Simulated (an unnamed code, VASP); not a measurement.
# BP: VASP beside the unnamed code

One calculation is typed for both programs; each brings its own data sets and cutoff. How far apart do they land? The cell comes out of the VASP series on this material, whose earlier steps may have relaxed, scaled or displaced it; both programs get it as it stands.

Main program and level: unnamed code; plane waves, with VASP 6.6.1 beside it; band structure at HSE06.

### Step 1. The starting structure

Symmetry: F-43m, No. 216, cubic system. Conventional cell: a = 4.538 Å, b = 4.538 Å, c = 4.538 Å, α = 90.00°, β = 90.00°, γ = 90.00°. Nearest to B lie 4 P at 1.97 Å. Nearest to P lie 4 B at 1.97 Å. Farther neighbours are not listed.

As a file:

```xyz
2
Lattice="0.0000 2.2690 2.2690 2.2690 0.0000 2.2690 2.2690 2.2690 0.0000" Properties=species:S:1:pos:R:3 pbc="T T T"
B     0.0000    0.0000    0.0000
P     1.1345    1.1345    1.1345
```

### Step 2. VASP: band structure, HSE06

Levels along a path test the potential and the projectors away from the mesh points.

Lines of VASP's logs that name or quote its potential files are left out.

INCAR

```
SYSTEM = BP
PREC = Accurate
ENCUT = 420
EDIFF = 1E-06
NELM = 100
ISMEAR = 0
SIGMA = 0.02
LREAL = .FALSE.
ALGO = Normal
LHFCALC = .TRUE.
AEXX = 0.25
GGA = PE
HFSCREEN = 0.2
LASPH = .TRUE.
NBANDS = 10
PRECFOCK = Fast
LORBIT = 11
LWAVE = .FALSE.
LCHARG = .FALSE.
KPAR = 4
ISIF = 2
```

POSCAR

```
BP
1.0
    0.0000000000      2.2690000000      2.2690000000
    2.2690000000      0.0000000000      2.2690000000
    2.2690000000      2.2690000000      0.0000000000
B P
1 1
Direct
    0.0000000000      0.0000000000      0.0000000000
    0.2500000000      0.2500000000      0.2500000000
```

KPOINTS

```
Automatic mesh
0
Gamma
6 6 6
0 0 0
```

KPOINTS_OPT

```
Line mode
8
Line-mode
Reciprocal
  0.00000000   0.00000000   0.00000000 GAMMA
  0.50000000   0.00000000   0.50000000 X

  0.50000000   0.00000000   0.50000000 X
  0.50000000   0.25000000   0.75000000 W

  0.50000000   0.25000000   0.75000000 W
  0.37500000   0.37500000   0.75000000 K

  0.37500000   0.37500000   0.75000000 K
  0.00000000   0.00000000   0.00000000 GAMMA

  0.00000000   0.00000000   0.00000000 GAMMA
  0.50000000   0.50000000   0.50000000 L

  0.50000000   0.50000000   0.50000000 L
  0.62500000   0.25000000   0.62500000 U

  0.62500000   0.25000000   0.62500000 U
  0.50000000   0.25000000   0.75000000 W

  0.50000000   0.25000000   0.75000000 W
  0.50000000   0.50000000   0.50000000 L

  0.50000000   0.50000000   0.50000000 L
  0.37500000   0.37500000   0.75000000 K

  0.62500000   0.25000000   0.62500000 U
  0.50000000   0.00000000   0.50000000 X
```

The projector-augmented-wave data sets are B and P (LDA family, release 64).

Started as:

```sh
$ mpirun -np 4 vasp_std
```

Numbers of over 12 decimals in the logs are rounded to 6 here.

What it wrote:

```text
[banner, memory and clock lines left out]
running    4 mpi-ranks, on    1 nodes
 distrk:  each k-point on    1 cores,    4 groups
 distr:  one band on    1 cores,    1 groups

 POSCAR found type information on POSCAR B P
 POSCAR found :  2 types and       2 ions
|                                                                             |
|               ----> ADVICE to this user running VASP <----                  |
|                                                                             |
|     You enforced a specific xc type in the INCAR file but a different       |
|     [... a line on the potential file left out ...]
|     I HOPE YOU KNOW WHAT YOU ARE DOING!                                     |
|                                                                             |

 LDA part: xc-table for (Slater+PW92), standard interpolation
 found WAVECAR, reading the header
 POSCAR, INCAR and KPOINTS ok, starting setup
 FFT: planning ... GRIDC
 FFT: planning ... GRID_SOFT
 FFT: planning ... GRID
 reading WAVECAR
 the WAVECAR file was read successfully
 initial charge from wavefunction
 entering main loop
       N       E                     dE             d eps       ncg     rms          rms(c)
DAV:   1    -0.149769184400E+02   -0.14977E+02   -0.26422E-01   342   0.349E+00    0.192E+00
DAV:   2    -0.149784848178E+02   -0.15664E-02   -0.43554E-03   388   0.469E-01    0.127E+00
DAV:   3    -0.149781367887E+02    0.34803E-03   -0.23259E-04   376   0.117E-01    0.729E-01
DAV:   4    -0.149780064254E+02    0.13036E-03   -0.46011E-05   360   0.533E-02    0.410E-01
DAV:   5    -0.149779617712E+02    0.44654E-04   -0.13536E-05   356   0.289E-02    0.229E-01
DAV:   6    -0.149779473127E+02    0.14458E-04   -0.42728E-06   398   0.160E-02    0.128E-01
DAV:   7    -0.149779422234E+02    0.50892E-05   -0.14976E-06   236   0.969E-03    0.717E-02
DAV:   8    -0.149779405876E+02    0.16358E-05   -0.57427E-07   176   0.594E-03    0.397E-02
DAV:   9    -0.149779400444E+02    0.54316E-06   -0.19666E-07   172   0.336E-03
   1 F= -.14977940E+02 E0= -.14977940E+02  d E =-.862066E-20
 Start KPOINTS_OPT (optional k-point list driver)
k-point batch [1-16\80]
       N       E                     dE             ncg
DAV:   1     0.382509502249E+03   -0.37410E+04      320
DAV:   2     0.388582983555E+02   -0.34365E+03      406
DAV:   3     0.190321254606E+02   -0.19826E+02      424
DAV:   4     0.188300490407E+02   -0.20208E+00      420
DAV:   5     0.188289371502E+02   -0.11119E-02      438
DAV:   6     0.188289271785E+02   -0.99717E-05      434
DAV:   7     0.188289270500E+02   -0.12852E-06      408
[...]
k-point batch [65-80\80]
       N       E                     dE             ncg
DAV:   1     0.292220264608E+03   -0.47490E+04      320
DAV:   2    -0.369681983292E+02   -0.32919E+03      410
DAV:   3    -0.513489905583E+02   -0.14381E+02      434
DAV:   4    -0.514655216316E+02   -0.11653E+00      432
DAV:   5    -0.514660896042E+02   -0.56797E-03      428
DAV:   6    -0.514660914941E+02   -0.18899E-05      444
DAV:   7    -0.514660915024E+02   -0.83205E-08      410
```

Parts of OUTCAR (step 2):

```text
ion  position               nearest neighbor table
   1  0.000  0.000  0.000-   2 1.97   2 1.97   2 1.97   2 1.97
   2  0.250  0.250  0.250-   1 1.97   1 1.97   1 1.97   1 1.97

  LATTYP: Found a face centered cubic cell.
 ALAT       =     4.5380000000

 Subroutine GETGRP returns: Found 24 space group operations
 (whereof 24 operations were pure point group operations)

The static configuration has the point symmetry T_d .

 Found     16 irreducible k-points:

   k-points           NKPTS =     16   k-points in BZ     NKDIM =    216   number of bands    NBANDS=     10

   dimension x,y,z NGX =    24 NGY =   24 NGZ =   24
   dimension x,y,z NGXF=    48 NGYF=   48 NGZF=   48

   ENCUT  =  420.0 eV  30.87 Ry    5.56 a.u.   5.36  5.36  5.36*2*pi/ulx,y,z

   NELECT =       8.0000    total number of electrons

 k-points in reciprocal lattice and weights: Automatic mesh
   0.00000000  0.00000000  0.00000000       0.005
   0.16666667  0.00000000  0.00000000       0.037
   0.33333333  0.00000000  0.00000000       0.037
   0.50000000  0.00000000  0.00000000       0.019
   0.16666667  0.16666667  0.00000000       0.028
   0.33333333  0.16666667  0.00000000       0.111
   0.50000000  0.16666667  0.00000000       0.111
  -0.33333333  0.16666667  0.00000000       0.111
  -0.16666667  0.16666667  0.00000000       0.056
[...]
-0.33333333  0.33333333  0.16666667       0.111
  -0.33333333  0.50000000  0.16666667       0.056

  exchange ACFDT corr.  =         0.00000000  see jH, gK, PRB 81, 115126

 average (electrostatic) potential at core
       1 -26.9405       2 -78.9474

 E-fermi :   7.2684

 k-point     1 :       0.0000    0.0000    0.0000
  band No.  band energies     occupation
      1      -9.9340      2.00000
      2       7.1460      2.00000
      3       7.1460      2.00000
      4       7.1460      2.00000
      5      11.5001      0.00000
      6      11.5001      0.00000
      7      11.5001      0.00000
      8      15.8459      0.00000
      9      19.7792      0.00000
    ...

 k-point     2 :       0.1667    0.0000    0.0000
  band No.  band energies     occupation
      1      -9.3878      2.00000
      2       4.0690      2.00000
      3       6.4416      2.00000
      4       6.4416      2.00000
      5      12.1295      0.00000
      6      12.4667      0.00000
      7      12.4667      0.00000
      8      17.1966      0.00000
      9      19.2717      0.00000
    ...

 k-point     3 :       0.3333    0.0000    0.0000
  band No.  band energies     occupation
      1      -7.8297      2.00000
      2      -0.2706      2.00000
      3       5.5505      2.00000
      4       5.5505      2.00000
      5      12.0054      0.00000
      6      13.0446      0.00000
      7      13.0446      0.00000
      8      18.6164      0.00000
      9      20.3309      0.00000
    ...

  Total       -0.4360806     -0.4360806     -0.4360806     -0.0000000     -0.0000000     -0.0000000
  in kB      -29.9050069    -29.9050069    -29.9050069     -0.0000000     -0.0000000     -0.0000000
  external PRESSURE =     -29.9050069 kB  Pullay stress =       0.0000000 kB

  energy-cutoff  :      420.00
  volume of cell :       23.36
      direct lattice vectors                 reciprocal lattice vectors
     0.000000000  2.269000000  2.269000000    -0.220361393  0.220361393  0.220361393
     2.269000000  0.000000000  2.269000000     0.220361393 -0.220361393  0.220361393
     2.269000000  2.269000000  0.000000000     0.220361393  0.220361393 -0.220361393

 POSITION                                       TOTAL-FORCE (eV/Angst)
 -----------------------------------------------------------------------------------
      0.00000      0.00000      0.00000        -0.000000     -0.000000     -0.000000
      1.13450      1.13450      1.13450         0.000000      0.000000      0.000000
 -----------------------------------------------------------------------------------
    total drift:                                0.000000      0.000000      0.000000

  FREE ENERGIE OF THE ION-ELECTRON SYSTEM (eV)
  ---------------------------------------------------
  free  energy   TOTEN  =       -14.9779400444 eV

  energy  without entropy=      -14.9779400444  energy(sigma->0) =      -14.97794004

 total charge
# of ion       s       p       d       tot
------------------------------------------
    1        0.674   1.280   0.000   1.954
    2        0.998   1.604   0.000   2.602
--------------------------------------------------
tot          1.672   2.884   0.000   4.555

[... 3 further parts left out ...]
```

The PAW data sets were made with LDA, a small mismatch for this functional.

(Continued in part 2 of 2.)

[Lines on the potential files, build, host, timing and source positions are cut from VASP's logs without a mark.]

[Logs are printed without paths, hosts, clocks, repeated set-up lines and the standing remarks that a program may print on its own settings, such as how far it seeks lower states.]

[Hosts, paths, dates, database ids (printed as entryN), source tags and the programs' standing remarks are cut or masked in the printed files.]
